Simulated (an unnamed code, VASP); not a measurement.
# Cross-check of BPO4 between VASP and the unnamed code, part 2 of 3

One calculation is typed for both programs; each brings its own data sets. How far apart do they land? The cell is taken from a series of runs on this material, whose earlier steps may have relaxed, scaled, displaced or heated it; both programs get it as it stands.

VASP 6.6.1 and the unnamed code.

So far: The structure; the unnamed code: dielectric response, LDA.

**3. VASP: dielectric response, LDA**

Level of this step: LDA; plane waves and PAW (B, P, O) (VASP).

The same cell, functional (in two slightly different forms) and mesh now go to VASP, with its own data sets.

Lines of VASP's logs that name or quote its potential files are left out.

INCAR reads:

```
SYSTEM = BPO4
PREC = Accurate
ENCUT = 520
EDIFF = 1E-08
NELM = 120
ISMEAR = 0
SIGMA = 0.01
LREAL = .FALSE.
ALGO = Normal
GGA = PW92
NBANDS = 22
LORBIT = 11
LWAVE = .FALSE.
LCHARG = .FALSE.
ISIF = 2
LEPSILON = .TRUE.
LASPH = .TRUE.
GGA_COMPAT = .FALSE.
EFERMI = MIDGAP
KPAR = 2
```

POSCAR reads:

```
BPO4
1.0
   -2.1719221720      2.1719221720      3.3267978731
    2.1719221720     -2.1719221720      3.3267978731
    2.1719221720      2.1719221720     -3.3267978731
B P O
1 1 4
Direct
    0.2500000000      0.7500000000      0.5000000000
    0.0000000000      0.0000000000      0.0000000000
    0.2693470966      0.3865346603      0.4018494351
    0.6134653397      0.0153147748      0.8828124362
    0.9846852252      0.8674976615      0.5981505649
    0.1325023385      0.7306529034      0.1171875638
```

KPOINTS reads:

```
Automatic mesh
0
Gamma
6 6 6
0 0 0
```

The projector-augmented-wave data sets are B, P and O (LDA family, release 64).

On the command line:

```console
mpirun -np 2 vasp_std
```

Numbers of over 12 decimals in the logs are rounded to 6 here.

What it wrote:

```text
[banner, memory and clock lines left out]
running    2 mpi-ranks, on    1 nodes
 distrk:  each k-point on    1 cores,    2 groups
 distr:  one band on    1 cores,    1 groups

 POSCAR found type information on POSCAR B P O
 POSCAR found :  3 types and       6 ions
|                                                                             |
|               ----> ADVICE to this user running VASP <----                  |
|                                                                             |
|     You enforced a specific xc type in the INCAR file but a different       |
|     [... a line on the potential file left out ...]
|     I HOPE YOU KNOW WHAT YOU ARE DOING!                                     |
|                                                                             |

 LDA part: xc-table for (Slater(with rela. corr.)+PW92), standard interpolation
 POSCAR, INCAR and KPOINTS ok, starting setup
 FFT: planning ... GRIDC
 FFT: planning ... GRID_SOFT
 FFT: planning ... GRID
 WAVECAR not read
 entering main loop
       N       E                     dE             d eps       ncg     rms          rms(c)
DAV:   1     0.175257273525E+03    0.17526E+03   -0.17531E+04  1584   0.136E+03
DAV:   2    -0.463929807494E+02   -0.22165E+03   -0.21480E+03  2156   0.314E+02
DAV:   3    -0.556695711156E+02   -0.92766E+01   -0.92435E+01  2016   0.671E+01
DAV:   4    -0.557561435967E+02   -0.86572E-01   -0.86509E-01  1980   0.731E+00
DAV:   5    -0.557573942180E+02   -0.12506E-02   -0.12505E-02  1992   0.875E-01    0.236E+01
DAV:   6    -0.509356682172E+02    0.48217E+01   -0.16435E+01  1962   0.279E+01    0.110E+01
DAV:   7    -0.508661519970E+02    0.69516E-01   -0.63185E-01  2004   0.537E+00    0.393E+00
DAV:   8    -0.508241693355E+02    0.41983E-01   -0.39723E-02  1998   0.163E+00    0.933E-01
DAV:   9    -0.508205487960E+02    0.36205E-02   -0.54568E-03  2010   0.559E-01    0.177E-01
DAV:  10    -0.508206154062E+02   -0.66610E-04   -0.26384E-04  1950   0.110E-01    0.102E-01
DAV:  11    -0.508206270640E+02   -0.11658E-04   -0.19681E-05  1998   0.361E-02    0.317E-02
DAV:  12    -0.508206287848E+02   -0.17207E-05   -0.34028E-06  1962   0.136E-02    0.224E-03
DAV:  13    -0.508206288937E+02   -0.10895E-06   -0.43013E-07  1974   0.505E-03    0.159E-03
DAV:  14    -0.508206288877E+02    0.60236E-08   -0.54582E-08  2004   0.177E-03
   1 F= -.50820629E+02 E0= -.50820629E+02  d E =0.000000E+00
 Linear response reoptimize wavefunctions to high precision
DAV:   1    -0.508206288879E+02   -0.22828E-09   -0.32769E-09  1416   0.424E-04
DAV:   2    -0.508206288880E+02   -0.65484E-10   -0.32805E-10  1320   0.137E-04
 Linear response G [H, r] |phi>, progress :
  Direction:   1
       N       E                     dE             d eps       ncg     rms
RMM:   1    -0.127600543092E+03   -0.12760E+03    0.88870E+01  3775   0.102E+02
RMM:   2    -0.115161580486E+03    0.12439E+02   -0.95621E+00  2725   0.218E+01
RMM:   3    -0.115255240473E+03   -0.93660E-01   -0.18427E-01  2831   0.255E+00
RMM:   4    -0.115257245658E+03   -0.20052E-02   -0.62388E-03  2970   0.360E-01
RMM:   5    -0.115257153783E+03    0.91874E-04   -0.17216E-03  3009   0.616E-02
RMM:   6    -0.115257157622E+03   -0.38382E-05   -0.16069E-03  3022   0.120E-02
RMM:   7    -0.115257157083E+03    0.53890E-06   -0.15979E-03  3024   0.405E-03
RMM:   8    -0.115257156948E+03    0.13460E-06   -0.15974E-03  2818   0.265E-03
RMM:   9    -0.115257157465E+03   -0.51708E-06   -0.16120E-03  2445   0.244E-03
RMM:  10    -0.115257157173E+03    0.29249E-06   -0.16979E-03  2224   0.241E-03
RMM:  11    -0.115257147696E+03    0.94769E-05   -0.16242E-03  2182   0.242E-03
 Linear response G [H, r] |phi>, progress :
  Direction:   2
       N       E                     dE             d eps       ncg     rms
RMM:   1    -0.127548324677E+03   -0.12755E+03    0.91656E+01  3767   0.102E+02
RMM:   2    -0.114926310267E+03    0.12622E+02   -0.94020E+00  2721   0.218E+01
RMM:   3    -0.115026306920E+03   -0.99997E-01   -0.17010E-01  2844   0.252E+00
RMM:   4    -0.115029237527E+03   -0.29306E-02   -0.44192E-03  2983   0.367E-01
RMM:   5    -0.115029219454E+03    0.18073E-04   -0.38827E-04  2998   0.615E-02
RMM:   6    -0.115029212282E+03    0.71719E-05   -0.15818E-04  3013   0.120E-02
RMM:   7    -0.115029209826E+03    0.24561E-05   -0.12960E-04  3013   0.404E-03
RMM:   8    -0.115029209320E+03    0.50568E-06   -0.12479E-04  2809   0.265E-03
RMM:   9    -0.115029209318E+03    0.21389E-08   -0.12717E-04  2456   0.243E-03
RMM:  10    -0.115029209688E+03   -0.37004E-06   -0.14654E-04  2240   0.241E-03
RMM:  11    -0.115029210362E+03   -0.67392E-06   -0.19746E-04  2193   0.241E-03
 Linear response G [H, r] |phi>, progress :
  Direction:   3
       N       E                     dE             d eps       ncg     rms
RMM:   1    -0.127868380998E+03   -0.12787E+03    0.84091E+01  3767   0.101E+02
RMM:   2    -0.115108359406E+03    0.12760E+02   -0.90089E+00  2726   0.212E+01
RMM:   3    -0.115196769627E+03   -0.88410E-01   -0.15429E-01  2834   0.242E+00
RMM:   4    -0.115199232483E+03   -0.24629E-02   -0.30214E-03  2975   0.343E-01
RMM:   5    -0.115199277623E+03   -0.45140E-04   -0.13634E-04  2999   0.581E-02
RMM:   6    -0.115199279406E+03   -0.17833E-05   -0.16219E-05  3012   0.113E-02
RMM:   7    -0.115199279378E+03    0.28737E-07   -0.12336E-05  3011   0.382E-03
[...]
RMM:   4    -0.326831491466E+00   -0.22163E-05   -0.35074E-06  2884   0.888E-03
RMM:   5    -0.326831562592E+00   -0.71126E-07   -0.15259E-07  2806   0.167E-03
RMM:   6    -0.326831566232E+00   -0.36403E-08   -0.44642E-08  2489   0.407E-04
 change of polarisation eV/A/(eV/A) component  1 :     0.654     0.014    -0.024
 dielectric tensor                  component  1 :     2.884     0.041    -0.070
 Linear response to external field (no local field effect), progress :
  Direction:   2
       N       E                     dE             d eps       ncg     rms          rms(c)
RMM:   1    -0.318551198691E+00   -0.31855E+00   -0.88585E-01  2948   0.309E+00
RMM:   2    -0.322255017155E+00   -0.37038E-02   -0.72764E-03  2736   0.487E-01
RMM:   3    -0.322325085313E+00   -0.70068E-04   -0.10896E-04  2808   0.537E-02
RMM:   4    -0.322327048597E+00   -0.19633E-05   -0.33909E-06  2905   0.857E-03
RMM:   5    -0.322327101726E+00   -0.53129E-07   -0.19215E-07  2837   0.161E-03
RMM:   6    -0.322327103297E+00   -0.15711E-08   -0.39543E-08  2487   0.393E-04
 change of polarisation eV/A/(eV/A) component  2 :     0.014     0.645    -0.024
 dielectric tensor                  component  2 :     0.041     2.858    -0.070
 Linear response to external field (no local field effect), progress :
  Direction:   3
       N       E                     dE             d eps       ncg     rms          rms(c)
RMM:   1    -0.309877177969E+00   -0.30988E+00   -0.83838E-01  2913   0.302E+00
RMM:   2    -0.314351546324E+00   -0.44744E-02   -0.72169E-03  2740   0.491E-01
RMM:   3    -0.314432226469E+00   -0.80680E-04   -0.10903E-04  2812   0.537E-02
RMM:   4    -0.314434275104E+00   -0.20486E-05   -0.34315E-06  2900   0.859E-03
RMM:   5    -0.314434335911E+00   -0.60807E-07   -0.17025E-07  2851   0.160E-03
RMM:   6    -0.314434338002E+00   -0.20913E-08   -0.37557E-08  2480   0.384E-04
 change of polarisation eV/A/(eV/A) component  3 :    -0.024    -0.024     0.629
 dielectric tensor                  component  3 :    -0.070    -0.069     2.813
 Linear response to external field, progress :
  Direction:   1
       N       E                     dE             d eps       ncg     rms          rms(c)
RMM:   1    -0.320653136880E+00   -0.32065E+00   -0.89685E-01  9152   0.310E+00
RMM:   2    -0.324503010938E+00   -0.38499E-02   -0.74566E-03  8508   0.490E-01    0.125E+00
RMM:   3    -0.297745751038E+00    0.26757E-01   -0.80947E-02  8501   0.155E+00    0.594E-01
RMM:   4    -0.298233981037E+00   -0.48823E-03   -0.50185E-03  8964   0.470E-01    0.306E-01
RMM:   5    -0.306007758033E+00   -0.77738E-02   -0.38882E-03  8504   0.378E-01    0.423E-02
RMM:   6    -0.306965637255E+00   -0.95788E-03   -0.13979E-04  8953   0.838E-02    0.235E-02
RMM:   7    -0.307001873112E+00   -0.36236E-04   -0.77458E-05  8918   0.393E-02    0.381E-03
RMM:   8    -0.307035209568E+00   -0.33336E-04   -0.10206E-05  9162   0.541E-03    0.128E-03
RMM:   9    -0.307046905925E+00   -0.11696E-04    0.10424E-06  9151   0.146E-03    0.468E-04
RMM:  10    -0.307045693356E+00    0.12126E-05    0.80551E-07  9137   0.507E-04    0.125E-04
RMM:  11    -0.307046908308E+00   -0.12150E-05   -0.30485E-06  8620   0.287E-04    0.340E-05
RMM:  12    -0.307046598079E+00    0.31023E-06   -0.46603E-06  5698   0.157E-04    0.110E-05
RMM:  13    -0.307046541816E+00    0.56263E-07   -0.35719E-06  5415   0.150E-04    0.158E-06
 change of polarisation eV/A/(eV/A) component  1 :     0.576    -0.000     0.000
 dielectric tensor                  component  1 :     2.661    -0.000     0.000
 Linear response to external field, progress :
  Direction:   2
       N       E                     dE             d eps       ncg     rms          rms(c)
RMM:   1    -0.320653294213E+00   -0.32065E+00   -0.89685E-01  9152   0.310E+00
RMM:   2    -0.324503113373E+00   -0.38498E-02   -0.74627E-03  8506   0.490E-01    0.125E+00
RMM:   3    -0.298153355285E+00    0.26350E-01   -0.85016E-02  8482   0.155E+00    0.594E-01
RMM:   4    -0.298247618431E+00   -0.94263E-04   -0.51551E-03  8959   0.470E-01    0.306E-01
RMM:   5    -0.306010320134E+00   -0.77627E-02   -0.39135E-03  8506   0.378E-01    0.423E-02
RMM:   6    -0.306982028913E+00   -0.97171E-03   -0.31087E-04  8986   0.837E-02    0.235E-02
RMM:   7    -0.306995163172E+00   -0.13134E-04   -0.12558E-05  8889   0.393E-02    0.381E-03
RMM:   8    -0.307033514126E+00   -0.38351E-04    0.71358E-06  9197   0.539E-03    0.126E-03
RMM:   9    -0.307045712342E+00   -0.12198E-04    0.67927E-06  9103   0.145E-03    0.471E-04
RMM:  10    -0.307044963423E+00    0.74892E-06    0.10363E-06  9163   0.510E-04    0.125E-04
RMM:  11    -0.307045973934E+00   -0.10105E-05    0.42924E-06  8590   0.285E-04    0.345E-05
RMM:  12    -0.307045580012E+00    0.39392E-06    0.41068E-06  5741   0.153E-04    0.110E-05
RMM:  13    -0.307045553661E+00    0.26351E-07    0.50584E-06  5347   0.147E-04    0.153E-06
 change of polarisation eV/A/(eV/A) component  2 :     0.000     0.576    -0.000
 dielectric tensor                  component  2 :     0.000     2.661    -0.000
 Linear response to external field, progress :
  Direction:   3
       N       E                     dE             d eps       ncg     rms          rms(c)
RMM:   1    -0.309876302062E+00   -0.30988E+00   -0.83837E-01  5506   0.302E+00
RMM:   2    -0.314351444541E+00   -0.44751E-02   -0.72148E-03  5190   0.491E-01    0.110E+00
RMM:   3    -0.300460193090E+00    0.13891E-01   -0.23008E-02  5262   0.897E-01    0.586E-01
RMM:   4    -0.303415640500E+00   -0.29554E-02   -0.45381E-03  5266   0.438E-01    0.223E-01
RMM:   5    -0.310066876201E+00   -0.66512E-02   -0.14821E-03  5301   0.241E-01    0.370E-02
RMM:   6    -0.310925747974E+00   -0.85887E-03   -0.66617E-05  5425   0.533E-02    0.877E-03
RMM:   7    -0.311004841011E+00   -0.79093E-04   -0.73365E-06  5489   0.138E-02    0.336E-03
RMM:   8    -0.311042787952E+00   -0.37947E-04   -0.46693E-07  5519   0.357E-03    0.101E-03
RMM:   9    -0.311049475205E+00   -0.66873E-05    0.53065E-07  5558   0.150E-03    0.214E-04
RMM:  10    -0.311047924472E+00    0.15507E-05    0.97397E-07  5431   0.379E-04    0.222E-05
RMM:  11    -0.311048030567E+00   -0.10610E-06    0.23808E-07  3467   0.156E-04    0.140E-05
RMM:  12    -0.311047939825E+00    0.90743E-07    0.40653E-08  2967   0.143E-04    0.306E-06
 change of polarisation eV/A/(eV/A) component  3 :    -0.022    -0.008     0.583
 dielectric tensor                  component  3 :    -0.064    -0.023     2.682
 Born effective charges drift removed
```

Parts of OUTCAR (step 3):

```text
ion  position               nearest neighbor table
   1  0.250  0.750  0.500-   6 1.46   4 1.46   5 1.46   3 1.46
   2  0.000  0.000  0.000-   4 1.54   3 1.54   5 1.54   6 1.54
   3  0.269  0.387  0.402-   1 1.46   2 1.54
   4  0.613  0.015  0.883-   1 1.46   2 1.54
   5  0.985  0.867  0.598-   1 1.46   2 1.54
   6  0.133  0.731  0.117-   1 1.46   2 1.54

  LATTYP: Found a body centered tetragonal cell.
 ALAT       =     4.3438443440
 C/A-ratio  =     1.5317297811

 Subroutine GETGRP returns: Found  4 space group operations
 (whereof  4 operations were pure point group operations)

The static configuration has the point symmetry S_4 .

 Found     36 irreducible k-points:

   k-points           NKPTS =     36   k-points in BZ     NKDIM =     36   number of bands    NBANDS=     22

   dimension x,y,z NGX =    36 NGY =   36 NGZ =   36
   dimension x,y,z NGXF=    72 NGYF=   72 NGZF=   72

   ENCUT  =  520.0 eV  38.22 Ry    6.18 a.u.   8.42  8.42  8.42*2*pi/ulx,y,z

   NELECT =      32.0000    total number of electrons

 k-points in reciprocal lattice and weights: Automatic mesh
   0.00000000  0.00000000  0.00000000       0.005
   0.16666667 -0.00000000  0.00000000       0.037
   0.33333333 -0.00000000  0.00000000       0.037
   0.50000000  0.00000000  0.00000000       0.019
   0.16666667  0.16666667  0.00000000       0.037
   0.33333333  0.16666667  0.00000000       0.037
  -0.16666667 -0.33333333 -0.00000000       0.037
   0.50000000  0.16666667  0.00000000       0.037
  -0.16666667  0.50000000  0.00000000       0.037
[...]
-0.33333333 -0.33333333  0.33333333       0.009
   0.50000000  0.50000000  0.50000000       0.005

 average (electrostatic) potential at core
       1 -36.2125       2 -89.0587       3 -74.0644       4 -74.0644       5 -74.0644
       6 -74.0644

  Total       -2.1166047     -2.1166047     -1.8427051      0.0000000      0.0000000      0.0000000
  in kB      -54.0225913    -54.0225913    -47.0317898      0.0000000      0.0000000      0.0000000
  external PRESSURE =     -51.6923241 kB  Pullay stress =       0.0000000 kB

  energy-cutoff  :      520.00
  volume of cell :       62.77
      direct lattice vectors                 reciprocal lattice vectors
    -2.171922172  2.171922172  3.326797873     0.000000000  0.230210827  0.150294673
     2.171922172 -2.171922172  3.326797873     0.230210827  0.000000000  0.150294673
     2.171922172  2.171922172 -3.326797873     0.230210827  0.230210827  0.000000000

 POSITION                                       TOTAL-FORCE (eV/Angst)
 -----------------------------------------------------------------------------------
      2.17192      0.00000      1.66340         0.000000      0.000000     -0.000000
      0.00000      0.00000      0.00000         0.000000      0.000000     -0.000000
      1.12731      0.61826      0.84511        -0.192036     -0.380918     -0.135508
      0.61826      3.21654     -0.84511        -0.380918      0.192036      0.135508
      1.04461      1.55366      4.17191         0.192036      0.380918     -0.135508
      1.55366     -1.04461      2.48168         0.380918     -0.192036      0.135508
 -----------------------------------------------------------------------------------
    total drift:                               -0.000000     -0.000000     -0.000000

 MACROSCOPIC STATIC DIELECTRIC TENSOR (including local field effects in DFT)
 ------------------------------------------------------
           2.660695     0.000001    -0.000000
          -0.000001     2.660695     0.000000
           0.000000     0.000000     2.681837
 ------------------------------------------------------

 PIEZOELECTRIC TENSOR (including local field effects)  for field in x, y, z        (C/m^2)
          XX          YY          ZZ          XY          YZ          ZX
  --------------------------------------------------------------------------------
  x     0.00000     0.00000     0.00000     0.00000    -0.34651    -0.04591
  y     0.00000     0.00000     0.00000     0.00000     0.04591    -0.34651
  z    -0.06865     0.06865     0.00000    -0.48686     0.00000     0.00000

 BORN EFFECTIVE CHARGES (including local field effects) (in |e|, cummulative output)
 ---------------------------------------------------------------------------------
 ion    1
    1     2.69122    -0.55459     0.00000
    2     0.55459     2.69122     0.00000
    3     0.00000     0.00000     2.80973
 ion    2
    1     3.69357     0.50395     0.00000
    2    -0.50395     3.69357     0.00000
    3     0.00000     0.00000     3.75427
 ion    3
    1    -2.11498     0.01191    -0.90159
    2    -0.01341    -1.07742     0.00322
    3    -0.87349     0.00317    -1.64100
 ion    4
    1    -1.07742     0.01341    -0.00322
    2    -0.01191    -2.11498    -0.90159
    3    -0.00317    -0.87349    -1.64100
 ion    5
    1    -2.11498     0.01191     0.90159
    2    -0.01341    -1.07742    -0.00322
    3     0.87349    -0.00317    -1.64100
 ion    6
    1    -1.07742     0.01341     0.00322
    2    -0.01191    -2.11498     0.90159
    3     0.00317     0.87349    -1.64100
```

**4. Side by side**

Known differences besides the potentials themselves: fixed occupations in the unnamed code, narrow Gaussian smearing in VASP; the cutoff is 420 eV in the unnamed code and 520 eV in VASP; VASP's log shows a relativistic correction to its local exchange, the unnamed code's none. Total energies have different zeros and are not compared.

Compared:

| quantity | unnamed code | VASP | difference |
| --- | --- | --- | --- |
| ε∞ xx | 2.67 | 2.66 | +0.20 % |
| ε∞ yy | 2.67 | 2.66 | +0.20 % |
| ε∞ zz | 2.69 | 2.68 | +0.22 % |
| Born charge of B1 (mean of the diagonal) (e) | 2.74 | 2.73 | +0.01 |
| Born charge of P2 (mean of the diagonal) (e) | 3.75 | 3.71 | +0.04 |
| Born charge of O3 (mean of the diagonal) (e) | -1.62 | -1.61 | -0.01 |

(Part 2 of 3 ends here.)

[Lines on the potential files, build, host, timing and source positions are cut from VASP's logs without a mark.]

[Logs are printed without paths, hosts, clocks, repeated set-up lines and the standing remarks that a program may print on its own settings, such as how far it seeks lower states.]

[Hosts, paths, dates, database ids (printed as entryN), source tags and the programs' standing remarks are cut or masked in the printed files.]

[VASP runs that did not converge can be left out without a line of their own.]
